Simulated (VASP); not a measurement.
# Sr2CuO3: cell size against the level of theory

Aim: relax Sr2CuO3 at several levels and hold each cell against experiment. The levels: PBEsol, LDA, PBE, r2SCAN and PBEsol + D3(BJ). The start is a cell from a database of measured crystal structures.

Main program and level: VASP 6.6.1; PBEsol, no spin polarisation; plane waves and PAW (Sr_sv, Cu, O), in the first sound run; inputs show where later runs differ.

**What experiment says.**

For Sr2CuO3, orthorhombic, linear Cu-O chains (ground floating-zone crystal), “Finite-size effects in the quasi-one-dimensional quantum magnets Sr2CuO3, Sr2Cu0.99M0.01O3 (M = Ni, Zn), and SrCuO2” (2015, arxiv:1501.02334) gives, by powder X-ray diffraction: lattice constant a (a axis, Immm) 12.709 Å; lattice constant b (b axis (chain direction), Immm) 3.914 Å; lattice constant c (c axis, Immm) 3.499 Å.

Most raw output is cut from this account.

## Step 1: Starting point

Before any relaxation, the start is as follows. Symmetry: Immm, No. 71, orthorhombic system. The conventional cell has a = 3.503 Å, b = 3.916 Å, c = 12.716 Å, α = 90.00°, β = 90.00°, γ = 90.00°. Nearest to Sr lie 7 O at 2.51 to 2.63 Å. Nearest to Cu lie 4 O at 1.96 to 1.97 Å. Nearest to O lie 2 Cu at 1.96 Å and 4 Sr at 2.57 Å. Nearest to O lie 1 Cu at 1.97 Å and 5 Sr at 2.51 to 2.63 Å. Farther neighbours and most contacts between anions are not listed.

As a file:

```xyz
6
Lattice="-3.5032 0.0000 0.0000 0.0000 3.9159 0.0000 1.7516 -1.9580 -6.3582" Properties=species:S:1:pos:R:3 pbc="T T T"
Sr    0.0000    1.9579   -4.4774
Sr   -1.7516    0.0000   -1.8807
Cu    0.0000    1.9580    0.0000
O     0.0000    0.0000    0.0000
O     0.0000    1.9580   -1.9672
O    -1.7516    0.0000   -4.3909
```

## Step 2: Relaxation with PBEsol

The start need not lie at this functional's minimum. ISIF = 3 frees volume, shape and positions, and EDIFFG sets the threshold on forces and stress at which the search stops. PBEsol restores the gradient expansion of exchange and is tuned for the cells of solids.

Contents of INCAR:

```
SYSTEM = Sr2CuO3
PREC = Accurate
ENCUT = 560
EDIFF = 1E-06
NELM = 100
ISMEAR = -1
SIGMA = 0.05
LREAL = .FALSE.
ALGO = Normal
GGA = PS
NBANDS = 30
LASPH = .TRUE.
LORBIT = 11
LWAVE = .FALSE.
LCHARG = .FALSE.
KPAR = 2
IBRION = 2
NSW = 60
ISIF = 3
EDIFFG = -0.01
```

Contents of POSCAR:

```
Sr2CuO3
1.0
   -3.5032000000      0.0000000000      0.0000000000
    0.0000000000      3.9159000000      0.0000000000
    1.7516000000     -1.9579500000     -6.3581500000
Sr Cu O
2 1 3
Direct
    0.3521000000      0.8521000000      0.7042000000
    0.6479000000      0.1479000000      0.2958000000
    0.0000000000      0.5000000000      0.0000000000
    0.0000000000      0.0000000000      0.0000000000
    0.1547000000      0.6547000000      0.3094000000
    0.8453000000      0.3453000000      0.6906000000
```

Contents of KPOINTS:

```
Automatic mesh
0
Gamma
6 6 6
0 0 0
```

PAW data sets: Sr_sv, Cu and O (PBE family, release 64).

The run is started by

```console
$ mpirun -np 2 vasp_std
```

The job ended after 2.9 min (2 MPI ranks of Intel Xeon 6975P-C (Granite Rapids), shared host; peak memory 0.59 GiB; 5.8 min of CPU time).

This run has no spin polarisation, although Cu can carry a moment. Its electron count is odd, so without a moment it is a metal by construction. The k-mesh is coarse for a metal. The PAW data sets were made with PBE, which is usual practice but a small mismatch for other functionals. Oxides and halides of Cu are often magnetic insulators, and a metal at this level, without U or exact exchange, may be an artefact. The run keeps the 8 symmetry operations of its start, so it cannot find a distortion of lower symmetry.

The steps of the relaxation:

```tsv
step	energy less that of the first step (eV)	largest force (eV/Å)	pressure (GPa)	volume (Å³)
1	0.0000	0.1950	-2.39	87.22
2	-0.0152	0.1035	1.51	84.51
3	-0.0193	0.0970	0.27	85.36
4	-0.0216	0.0316	0.14	85.50
5	-0.0220	0.0102	0.05	85.58
6	-0.0220	0.0121	0.01	85.59
7	-0.0220	0.0044	0.02	85.60
```

```tsv
conventional cell, symmetrised	before	after	change
a (Å)	3.503	3.494	-0.3 %
b (Å)	3.916	3.918	+0.0 %
c (Å)	12.716	12.507	-1.6 %
volume (Å³/atom)	14.54	14.27	-1.9 %
```

The atoms that moved most (Å, as changes of fractional coordinates times the final cell):

```tsv
atom	dx	dy	dz	length
Sr1	0.000	0.000	-0.014	0.014
Sr2	0.000	0.000	0.014	0.014
```

The relaxed structure:

```xyz
6
Lattice="-3.4942 0.0000 0.0000 0.0000 3.9176 0.0000 1.7471 -1.9588 -6.2533" Properties=species:S:1:pos:R:3 pbc="T T T"
Sr    0.0000    1.9588   -4.4174
Sr   -1.7471    0.0000   -1.8359
Cu    0.0000    1.9588    0.0000
O     0.0000    0.0000    0.0000
O     0.0000    1.9588   -1.9320
O    -1.7471    0.0000   -4.3214
```

Numbers from this step:

| Item | Value |
| --- | --- |
| electrons | 49 |
| bands | 30 |
| irreducible k points | 46 |
| symmetry operations | 8 |
| free energy (TOTEN) | -36.55 eV |
| Fermi energy | 3.818 eV |
| pressure | 0.02215 GPa |
| metallic | yes |
| SCF cycles over all ionic steps | 73 |

It ends with a largest force of 0.004 eV/Å and a pressure of 0.02 GPa. The volume lies -1.9 % from that of the database's start, which holds the thermal and zero-point expansion of its experiment. The conventional cell has a = 3.494, b = 3.918 and c = 12.507 Å.

## Step 3: Relaxation with LDA

This step: LDA, no spin polarisation; plane waves and PAW (Sr_sv, Cu, O) (VASP 6.6.1).

LDA, the lowest rung, knows the local density alone.

INCAR: that of step 2 with these lines changed.

```diff
@@ -9,3 +9,3 @@
 ALGO = Normal
-GGA = PS
+GGA = CA
 NBANDS = 30
```

POSCAR is that of step 2.

KPOINTS is that of step 2.

The run is started by

```console
$ mpirun -np 2 vasp_std
```

The job ended after 2.9 min (2 MPI ranks; peak memory 0.52 GiB; 5.7 min of CPU time).

The PAW data sets were made with PBE, though LDA sets exist; this is a small mismatch.

Relaxation path:

```tsv
step	energy less that of the first step (eV)	largest force (eV/Å)	pressure (GPa)	volume (Å³)
1	0.0000	0.2648	-6.40	87.22
2	-0.0589	0.3419	4.83	80.09
3	-0.1021	0.0829	-0.07	82.79
4	-0.1021	0.0800	0.05	82.71
5	-0.1043	0.0191	0.13	82.65
6	-0.1045	0.0280	0.15	82.61
7	-0.1045	0.0134	0.13	82.62
8	-0.1046	0.0085	-0.03	82.76
```

```tsv
conventional cell, symmetrised	before	after	change
a (Å)	3.503	3.454	-1.4 %
b (Å)	3.916	3.871	-1.1 %
c (Å)	12.716	12.380	-2.6 %
volume (Å³/atom)	14.54	13.79	-5.1 %
```

The atoms that moved most (Å, as changes of fractional coordinates times the final cell):

```tsv
atom	dx	dy	dz	length
Sr1	0.000	0.000	-0.011	0.011
Sr2	0.000	0.000	0.011	0.011
```

The relaxed structure:

```cif
data_structure
_symmetry_space_group_name_H-M 'P 1'
_symmetry_Int_Tables_number 1
_cell_length_a 3.4538
_cell_length_b 3.8712
_cell_length_c 6.7114
_cell_angle_alpha 106.763
_cell_angle_beta 104.910
_cell_angle_gamma 90.000
_cell_volume 82.76
loop_
_atom_site_label
_atom_site_type_symbol
_atom_site_fract_x
_atom_site_fract_y
_atom_site_fract_z
_atom_site_occupancy
Sr1 Sr 0.35298 0.85298 0.70595 1
Sr2 Sr 0.64702 0.14702 0.29405 1
Cu3 Cu 0.00000 0.50000 0.00000 1
O4 O 0.00000 0.00000 0.00000 1
O5 O 0.15442 0.65442 0.30885 1
O6 O 0.84558 0.34558 0.69115 1
```

Numbers from this step:

- free energy (TOTEN): -39.21 eV
- Fermi energy: 3.865 eV
- pressure: -0.02804 GPa

It ends at 13.79 Å³/atom, -5.1 % from the start, with -0.03 GPa left. The conventional cell has a = 3.454, b = 3.871 and c = 12.380 Å.

## Step 4: Relaxation with PBE

This step: PBE, no spin polarisation; plane waves and PAW (Sr_sv, Cu, O) (VASP 6.6.1).

PBE, the usual starting point, adds the gradient of the density.

INCAR: that of step 3 with these lines changed.

```diff
@@ -9,3 +9,3 @@
 ALGO = Normal
-GGA = CA
+GGA = PE
 NBANDS = 30
```

POSCAR is that of step 3.

KPOINTS is that of step 3.

The run is started by

```console
$ mpirun -np 2 vasp_std
```

The job ended after 2.9 min (2 MPI ranks; peak memory 0.59 GiB).

Relaxation path:

```tsv
step	energy less that of the first step (eV)	largest force (eV/Å)	pressure (GPa)	volume (Å³)
1	0.0000	0.1534	2.75	87.22
2	-0.0210	0.0945	-1.04	90.41
3	-0.0231	0.1076	-0.19	89.65
4	-0.0267	0.0454	-0.10	89.68
5	-0.0274	0.0265	0.03	89.70
6	-0.0274	0.0165	0.02	89.70
7	-0.0275	0.0034	0.00	89.72
```

```tsv
conventional cell, symmetrised	before	after	change
a (Å)	3.503	3.552	+1.4 %
b (Å)	3.916	3.978	+1.6 %
c (Å)	12.716	12.696	-0.2 %
volume (Å³/atom)	14.54	14.95	+2.9 %
```

The atoms that moved most (Å, as changes of fractional coordinates times the final cell):

```tsv
atom	dx	dy	dz	length
Sr1	0.000	0.000	-0.015	0.015
Sr2	0.000	0.000	0.015	0.015
```

The relaxed structure:

```cif
data_structure
_symmetry_space_group_name_H-M 'P 1'
_symmetry_Int_Tables_number 1
_cell_length_a 3.5524
_cell_length_b 3.9785
_cell_length_c 6.8856
_cell_angle_alpha 106.792
_cell_angle_beta 104.949
_cell_angle_gamma 90.000
_cell_volume 89.72
loop_
_atom_site_label
_atom_site_type_symbol
_atom_site_fract_x
_atom_site_fract_y
_atom_site_fract_z
_atom_site_occupancy
Sr1 Sr 0.35329 0.85329 0.70658 1
Sr2 Sr 0.64671 0.14671 0.29342 1
Cu3 Cu 0.00000 0.50000 0.00000 1
O4 O 0.00000 0.00000 0.00000 1
O5 O 0.15467 0.65467 0.30934 1
O6 O 0.84533 0.34533 0.69066 1
```

It ends at 14.95 Å³/atom, +2.9 % from the start, with 0.00 GPa left. The conventional cell has a = 3.552, b = 3.978 and c = 12.696 Å.

## Step 5: Relaxation with r2SCAN

This step: r2SCAN, no spin polarisation; plane waves and PAW (Sr_sv, Cu, O) (VASP 6.6.1).

r2SCAN adds the kinetic-energy density, costs more than a GGA and is run with LASPH.

INCAR: that of step 4 with these lines changed.

```diff
@@ -9,5 +9,5 @@
 ALGO = Normal
-GGA = PE
+METAGGA = R2SCAN
+LASPH = .TRUE.
 NBANDS = 30
-LASPH = .TRUE.
 LORBIT = 11
```

POSCAR is that of step 4.

KPOINTS is that of step 4.

The run is started by

```console
$ mpirun -np 2 vasp_std
```

Elapsed: 8.7 min, on 2 MPI ranks; peak memory 0.63 GiB.

Step by step:

```tsv
step	energy less that of the first step (eV)	largest force (eV/Å)	pressure (GPa)	volume (Å³)
1	0.0000	0.1755	-0.24	87.22
2	-0.0058	0.0688	0.33	86.94
3	-0.0061	0.0373	0.51	86.86
4	-0.0069	0.0090	-0.17	87.40
5	-0.0070	0.0025	0.00	87.27
```

```tsv
conventional cell, symmetrised	before	after	change
a (Å)	3.503	3.517	+0.4 %
b (Å)	3.916	3.933	+0.4 %
c (Å)	12.716	12.619	-0.8 %
volume (Å³/atom)	14.54	14.54	+0.0 %
```

The atoms that moved most (Å, as changes of fractional coordinates times the final cell):

```tsv
atom	dx	dy	dz	length
Sr1	0.000	0.000	-0.014	0.014
Sr2	0.000	0.000	0.014	0.014
O6	0.000	0.000	-0.007	0.007
O5	0.000	0.000	0.007	0.007
```

Final coordinates:

```xyz
6
Lattice="-3.5165 0.0000 0.0000 0.0000 3.9333 0.0000 1.7583 -1.9666 -6.3093" Properties=species:S:1:pos:R:3 pbc="T T T"
Sr    0.0000    1.9666   -4.4568
Sr   -1.7583    0.0000   -1.8525
Cu    0.0000    1.9666    0.0000
O     0.0000    0.0000    0.0000
O     0.0000    1.9666   -1.9451
O    -1.7583    0.0000   -4.3641
```

It ends at 14.54 Å³/atom, under 0.05 % from the start, with 0.00 GPa left. The conventional cell has a = 3.517, b = 3.933 and c = 12.619 Å.

## Step 6: Relaxation with PBEsol + D3(BJ)

This step: PBEsol with D3(BJ), no spin polarisation; plane waves and PAW (Sr_sv, Cu, O) (VASP 6.6.1).

A dispersion term adds the long-range attraction that semilocal functionals lack. D3 with Becke-Johnson damping keeps a finite attraction at short range.

INCAR: that of step 5 with these lines changed.

```diff
@@ -9,5 +9,6 @@
 ALGO = Normal
-METAGGA = R2SCAN
+GGA = PS
+IVDW = 12
+NBANDS = 30
 LASPH = .TRUE.
-NBANDS = 30
 LORBIT = 11
```

POSCAR is that of step 5.

KPOINTS is that of step 5.

The run is started by

```console
$ mpirun -np 2 vasp_std
```

It took 3.6 min on 2 MPI ranks; peak memory 0.6 GiB; 7.2 min of CPU time.

It ends at 13.87 Å³/atom, -4.6 % from the start, with -0.01 GPa left. The conventional cell has a = 3.447, b = 3.885 and c = 12.431 Å. Against plain PBEsol, the dispersion term moves a by -1.4 %, b by -0.8 % and c by -0.6 %.

## Step 7: The cells as a table

This step: relaxed cells at several levels; plane waves and PAW (VASP 6.6.1).

Derived from the runs above.

Lengths are those of the conventional cell; cost is the wall time of each run, as given at its step, times its ranks, without the set-up around it. Results by level, by row:

```tsv
level	volume (Å³/atom)	change from the start (%)	a (Å)	b (Å)	c (Å)	cost (core minutes)
PBEsol	14.27	-1.9	3.494	3.918	12.51	5.87
LDA	13.79	-5.1	3.454	3.871	12.38	5.7
PBE	14.95	2.9	3.552	3.978	12.7	5.7
r2SCAN	14.54	0	3.517	3.933	12.62	17.4
PBEsol + D3(BJ)	13.87	-4.6	3.447	3.885	12.43	7.27
```

## Step 8: Outcome

```json
{"volume, PBEsol": "14.27 Å³/atom", "volume, LDA": "13.79 Å³/atom", "volume, PBE": "14.95 Å³/atom", "volume, r2SCAN": "14.54 Å³/atom", "volume, PBEsol + D3(BJ)": "13.87 Å³/atom"}
```

What this shows: For Sr2CuO3 the levels give volumes between 13.79 Å³/atom (LDA) and 14.95 Å³/atom (PBE), a spread of 8.4 %, while the cost of the finished runs spans a factor of 3.0. Within 1 % of experiment on every length: r2SCAN. The nearest is r2SCAN. Thermal and zero-point expansion, often some tenths of a per cent in length, bear on this order: with the measured lengths lowered by an assumed 0.4 % the nearest is still r2SCAN. The costs hold the number of ionic steps as well as the price of the functional. Adding D3(BJ) to PBEsol changes the volume by -2.8 % (a by -1.4 %, b by -0.8 % and c by -0.6 %). Within 0.02 Å all end in space group Immm; the runs can't lower the symmetry of the start. The k-sampling is coarse for a metal, so the Fermi level, pressures and the shape of the cell carry errors. Magnetism was not tested. Each is a single relaxation on the plane waves of the start cell, so larger changes of volume carry a basis-set error that was not tested here.

Computed beside measured:

```
                                                       quantity  measured           PBEsol              LDA              PBE           r2SCAN  PBEsol + D3(BJ)
lattice constant a (our axis c, matched by order of length) (Å)    12.709  12.507 (-1.6 %)  12.380 (-2.6 %)  12.696 (-0.1 %)  12.619 (-0.7 %)  12.431 (-2.2 %)
                                         lattice constant b (Å)     3.914   3.918 (+0.1 %)   3.871 (-1.1 %)   3.978 (+1.6 %)   3.933 (+0.5 %)   3.885 (-0.7 %)
lattice constant c (our axis a, matched by order of length) (Å)     3.499   3.494 (-0.1 %)   3.454 (-1.3 %)   3.552 (+1.5 %)   3.517 (+0.5 %)   3.447 (-1.5 %)
```

Measured values from arxiv:1501.02334 (2015).

How well it matches: For the lattice constant a, of the levels listed nearest comes PBE (-0.1 %) and farthest LDA (-2.6 %). For the lattice constant b, of the levels listed nearest comes PBEsol (+0.1 %) and farthest PBE (+1.6 %). For the lattice constant c, of the levels listed nearest comes PBEsol (-0.1 %) and farthest PBE (+1.5 %). The magnetic state of these runs (no moments) need not be that of the sample, so the match is not graded. For lattice constants the calculation has a static lattice, without zero-point motion or thermal expansion.

[Lines on the potential files, build, host, timing and source positions are cut from VASP's logs without a mark.]

[Logs are printed without paths, hosts, clocks, repeated set-up lines and the standing remarks that a program may print on its own settings, such as how far it seeks lower states.]

[Hosts, paths, dates, database ids (printed as entryN), source tags and the programs' standing remarks are cut or masked in the printed files.]

[A measured line is paired with the nearest computed mode of its activity, which favours agreement.]

[In band tables of VASP the shares of atoms and orbitals are scaled to a sum of 1 inside the atoms' spheres.]
